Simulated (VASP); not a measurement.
# LaSi3Rh (I4mm) in VASP: single point with LDA

Aim: the single point of LaSi3Rh with LDA.

Everything below comes from runs of VASP 6.6.1. Logs are shortened: lines on timing, memory, paths and dates and some standing lists are left out, and cuts for length are marked.

## (1) The cell of the first run

Symmetry: I4mm, No. 107, tetragonal system. The conventional cell has a = 4.270 Å, b = 4.270 Å, c = 9.869 Å, α = 90.00°, β = 90.00°, γ = 90.00°. La (site symmetry 4mm) has 13 Si at 3.13 to 4.10 Å and 5 Rh at 3.38 to 3.39 Å and 4 La at 4.27 Å within 4.3 Å. Si (site symmetry 4mm) has 1 Rh at 2.38 Å and 4 Si at 2.61 Å and 4 La at 3.13 Å within 3.2 Å. Si (site symmetry 2mm) has 2 Rh at 2.38 Å and 6 Si at 2.61 to 3.02 Å and 2 La at 3.17 Å within 3.2 Å. Within 3.1 Å of Rh (site symmetry 4mm) lie 5 Si at 2.38 Å.

## (2) Single point, LDA

File INCAR:

```
PREC = Accurate ; ENCUT = 520
EDIFF = 1E-6 ; ISMEAR = 0
SIGMA = 0.1 ; LREAL = False
LASPH = True ; NELM = 60
ALGO = Normal ; ISIF = 2
LWAVE = False ; LCHARG = False
GGA = CA ; NBANDS = 27
```

File KPOINTS:

```
regular mesh
0
Gamma
  10 10 10
```

File POSCAR:

```
LaSi3Rh
1.0
   -2.1348678900      2.1348678900      4.9346317700
    2.1348678900     -2.1348678900      4.9346317700
    2.1348678900      2.1348678900     -4.9346317700
La Si Rh
1 3 1
Direct
    0.9982312967      0.9982312967      0.0000000000
    0.4140243733      0.4140243733      0.0000000000
    0.2611544087      0.7611544087      0.5000000000
    0.7611544087      0.2611544087      0.5000000000
    0.6554345025      0.6554345025      0.0000000000
```

Potentials or basis: VASP PAW LDA potentials, release 64 (La, Si, Rh_pv).

The run is started by

```sh
$ cat potpaw_LDA.64/La/POTCAR potpaw_LDA.64/Si/POTCAR potpaw_LDA.64/Rh_pv/POTCAR > POTCAR
$ mpirun -np 1 vasp_std > vasp.out
```

OUTCAR:

```text
PREC = Accurate
   ENCUT = 520
   EDIFF = 1E-6
   ISMEAR = 0
   LREAL = False
   LASPH = True
   NELM = 60
   ISIF = 2
   GGA = CA

 ion  position               nearest neighbor table
   1  0.998  0.998  0.000-   2 3.13   2 3.13   2 3.13   2 3.13   4 3.17   4 3.17   3 3.17   3 3.17
                             4 3.36   3 3.36   4 3.36   3 3.36   5 3.38   5 3.39   5 3.39   5 3.39
   2  0.414  0.414  0.000-   5 2.38   4 2.61   3 2.61   3 2.61   4 2.61   1 3.13   1 3.13   1 3.13
                             1 3.13
   3  0.261  0.761  0.500-   5 2.38   5 2.38   2 2.61   2 2.61   4 3.02   4 3.02   4 3.02   4 3.02
                             1 3.17   1 3.17   1 3.36   1 3.36
   4  0.761  0.261  0.500-   5 2.38   5 2.38   2 2.61   2 2.61   3 3.02   3 3.02   3 3.02   3 3.02
                             1 3.17   1 3.17   1 3.36   1 3.36
   5  0.655  0.655  0.000-   3 2.38   4 2.38   3 2.38   4 2.38   2 2.38   1 3.38   1 3.39   1 3.39
                             1 3.39   1 3.39

  LATTYP: Found a body centered tetragonal cell.
 ALAT       =     4.2697357800
 C/A-ratio  =     2.3114459649

  Lattice vectors:

 A1 = (  -2.1348678900,   2.1348678900,   4.9346317700)
 A2 = (   2.1348678900,  -2.1348678900,   4.9346317700)
 A3 = (   2.1348678900,   2.1348678900,  -4.9346317700)

Analysis of symmetry for initial positions (statically):
=====================================================================
 Subroutine PRICEL returns:
 Original cell was already a primitive cell.

 Routine SETGRP: Setting up the symmetry group for a
 body centered tetragonal supercell.

 Subroutine GETGRP returns: Found  8 space group operations
 (whereof  8 operations were pure point group operations)
 out of a pool of 16 trial point group operations.

The static configuration has the point symmetry C_4v.

Analysis of symmetry for dynamics (positions and initial velocities):
=====================================================================
 Subroutine PRICEL returns:
 Original cell was already a primitive cell.

 Routine SETGRP: Setting up the symmetry group for a
 body centered tetragonal supercell.

 Subroutine GETGRP returns: Found  8 space group operations
 (whereof  8 operations were pure point group operations)
 out of a pool of 16 trial point group operations.

The dynamic configuration has the point symmetry C_4v.

 Subroutine INISYM returns: Found  8 space group operations
 (whereof  8 operations are pure point group operations),
 and found     1 'primitive' translations

----------------------------------------------------------------------------------------

                                     Primitive cell

  volume of cell :      89.9615
[... 101 lines left out ...]
   ISIF   =      2    stress and relaxation
   ISYM   =      2    0-nonsym 1-usesym 2-fastsym
   POTIM  = 0.5000    time-step for ionic-motion
   TEBEG  =    0.0;   TEEND  =   0.0 temperature during run
   PSTRESS=    0.0 pullay stress
   NELECT =      38.0000    total number of electrons
   NUPDOWN=      -1.0000    fix difference up-down
   EMIN   =  10.00;   EMAX   =-10.00  energy-range for DOS
   EFERMI =   0.00;   METHOD = LEGACY
   ISMEAR =     0;   SIGMA  =   0.10  broadening in eV -4-tet -1-fermi 0-gaus
   EFERMI_NEDOS =   21; number of points for ismear=-14 and -15
   IALGO  =     38    algorithm
   IMIX   =      4    mixing-type and parameters
     AMIX     =   0.40;   BMIX     =  1.00
     AMIX_MAG =   1.60;   BMIX_MAG =  1.00
  volume/ion in A,a.u.               =      17.99       121.42
  Fermi-wavevector in a.u.,A,eV,Ry     =   1.228336  2.321218 20.528591  1.508809
  Thomas-Fermi vector in A             =   2.363265
   LORBIT       =      0    0 simple, 1 ext, 2 COOP (PROOUT), +10 PAW based schemes
   GGA     = CA    functional components
   LHFCALC =     F    Hartree Fock is set to
   AEXX    =    0.0000 exact exchange contribution
   IVDW    =     0    specifies the selected vdW correction
   LEPSILON=     F    determine dielectric tensor
   LRPA    =     F    only Hartree local field effects (RPA)
 non-spin polarized calculation
 Gauss-broadening in eV      SIGMA  =   0.10
  energy-cutoff  :      520.00
  volume of cell :       89.96
 maximum number of plane-waves:      2446
 NGX is ok and might be reduce to    48
   NGX = 21   NGY = 21   NGZ = 21

 number of electron      38.0000001 magnetization

 Free energy of the ion-electron system (eV)
  ---------------------------------------------------
  ext. energy  EPLUGINS =         0.00000000
  ---------------------------------------------------
  free energy    TOTEN  =       -36.64654571 eV

  energy without entropy =      -36.63553930  energy(sigma->0) =      -36.64104251

 E-fermi :   9.6642     XC(G=0): -11.3440

 val. band max:        9.6454766084   @ k =  -0.3000  -0.3000   0.1000
 cond. band min:       9.6670530411   @ k =   0.1000   0.1000   0.1000
 fundamental gap:      0.0215764327
 Fermi energy:         9.6642495264

 k-point     1 :       0.0000    0.0000    0.0000
  band No.  band energies     occupation
      1     -36.8183      2.00000
      2     -36.8183      2.00000
      3     -36.7927      2.00000
      4     -22.5442      2.00000
      5      -6.5650      2.00000
      6      -6.3080      2.00000
[... 709 lines left out ...]
     26      12.0451      0.00000
     27      12.3105      0.00000

 [... further k-points ...]

------------------------ aborting loop because EDIFF is reached ----------------------------------------

  FORCE on cell =-STRESS in cart. coord.  units (eV):
  Direction    XX          YY          ZZ          XY          YZ          ZX
  --------------------------------------------------------------------------------------
  -------------------------------------------------------------------------------------
  Total       -2.5480210     -2.5480210     -2.7579674      0.0000000      0.0000000      0.0000000
  in kB      -45.3791990    -45.3791990    -49.1182590      0.0000000      0.0000000      0.0000000
  external PRESSURE =     -46.6255523 kB  Pullay stress =       0.0000000 kB

 VOLUME and BASIS-vectors are now :
 -----------------------------------------------------------------------------
  energy-cutoff  :      520.00
  volume of cell :       89.96
      direct lattice vectors                 reciprocal lattice vectors
    -2.134867890  2.134867890  4.934631770     0.000000000  0.234206530  0.101324683
     2.134867890 -2.134867890  4.934631770     0.234206530  0.000000000  0.101324683
     2.134867890  2.134867890 -4.934631770     0.234206530  0.234206530  0.000000000

 POSITION                                       TOTAL-FORCE (eV/Angst)
 -----------------------------------------------------------------------------------
      0.00000      0.00000      9.85181        -0.000000     -0.000000     -0.001228
      0.00000      0.00000      4.08612        -0.000000     -0.000000     -0.019250
      2.13487      0.00000      2.57740         0.000000      0.000000      0.022927
      0.00000      2.13487      2.57740        -0.000000     -0.000000      0.022927
      0.00000      0.00000      6.46866         0.000000      0.000000     -0.025376
 -----------------------------------------------------------------------------------
    total drift:                                0.000000      0.000000     -0.000168

  FREE ENERGIE OF THE ION-ELECTRON SYSTEM (eV)
  ---------------------------------------------------
  free  energy   TOTEN  =       -36.6465457133 eV

  energy  without entropy=      -36.6355393016  energy(sigma->0) =      -36.64104251
```

OSZICAR:

```text
N       E                     dE             d eps       ncg     rms          rms(c)
DAV:   1     0.281468488573E+03    0.28147E+03   -0.17485E+04  6847   0.187E+03
DAV:   2     0.675941453536E+01   -0.27471E+03   -0.25867E+03  6030   0.339E+02
DAV:   3    -0.346119112092E+02   -0.41371E+02   -0.38632E+02  7779   0.126E+02
DAV:   4    -0.374489669502E+02   -0.28371E+01   -0.27960E+01  9751   0.350E+01
DAV:   5    -0.375366812470E+02   -0.87714E-01   -0.87558E-01  8304   0.502E+00    0.128E+01
DAV:   6    -0.373233758554E+02    0.21331E+00   -0.13561E+01  8240   0.230E+01    0.590E+00
DAV:   7    -0.366795171988E+02    0.64386E+00   -0.47205E+00  8069   0.160E+01    0.418E+00
DAV:   8    -0.366822764740E+02   -0.27593E-02   -0.86512E-01  8528   0.436E+00    0.130E+00
DAV:   9    -0.366467012557E+02    0.35575E-01   -0.25200E-01  8544   0.312E+00    0.345E-01
DAV:  10    -0.366467590515E+02   -0.57796E-04   -0.13350E-02  7751   0.734E-01    0.182E-01
DAV:  11    -0.366465598146E+02    0.19924E-03   -0.13889E-03  9280   0.238E-01    0.765E-02
DAV:  12    -0.366465450940E+02    0.14721E-04   -0.22929E-04  8192   0.833E-02    0.205E-02
DAV:  13    -0.366465455707E+02   -0.47669E-06   -0.25855E-05  8648   0.380E-02    0.841E-03
DAV:  14    -0.366465457133E+02   -0.14267E-06   -0.10574E-06  4750   0.733E-03
   1 F= -.36646546E+02 E0= -.36641043E+02  d E =-.110064E-01
```

stdout:

```text
POSCAR found type information on POSCAR LaSiRh
 POSCAR found :  3 types and       5 ions
 scaLAPACK will be used
 LDA part: xc-table for (Slater(with rela. corr.)+CA(PZ))
 , standard interpolation
 POSCAR, INCAR and KPOINTS ok, starting setup
 FFT: planning ... GRIDC
 FFT: planning ... GRID_SOFT
 FFT: planning ... GRID
 WAVECAR not read
 entering main loop
```

It took 6.9 min on 1 thread of AMD EPYC 9R45 (Zen 5), shared host; peak memory 0.44 GiB.

What came out:

```yaml
Free_energy: -36.6465 eV
Pressure: -4.7 GPa
Largest_force: 0.025 eV/Å
Band_gap_on_the_k_mesh: zero (bands 19 and 20 overlap by 1.68 eV)
```

Forces on the atoms (eV/Å):
```
La   0.000  0.000 -0.001
Si   0.000  0.000 -0.019
Si   0.000  0.000  0.023
Si   0.000  0.000  0.023
Rh   0.000  0.000 -0.025
```

Stress tensor (GPa, compression positive):
```
-4.54  0.00  0.00
 0.00 -4.54  0.00
 0.00  0.00 -4.91
```

Levels at points of the mesh, in eV from the Fermi level:
```csv
k point,band 16,band 17,band 18,band 19,band 20,band 21,band 22,band 23
"(0.00, 0.00, 0.00)",-2.60,-1.72,-1.72,0.21,0.21,1.27,1.36,2.06
"(0.50, 0.00, 0.00)",-2.55,-2.11,-1.31,-0.51,0.02,1.41,1.79,2.13
"(0.50, 0.50, 0.00)",-2.73,-2.67,-2.07,-1.81,1.82,1.91,2.09,2.28
"(0.50, 0.50, 0.50)",-2.39,-2.23,-0.19,0.76,0.76,1.41,1.45,1.94
```

Caveat: the cell stands under tension; spin-orbit coupling is left out, which moves the levels of the heavy elements.

The gap in the log of VASP goes by the Fermi energy; the results here count the filled bands.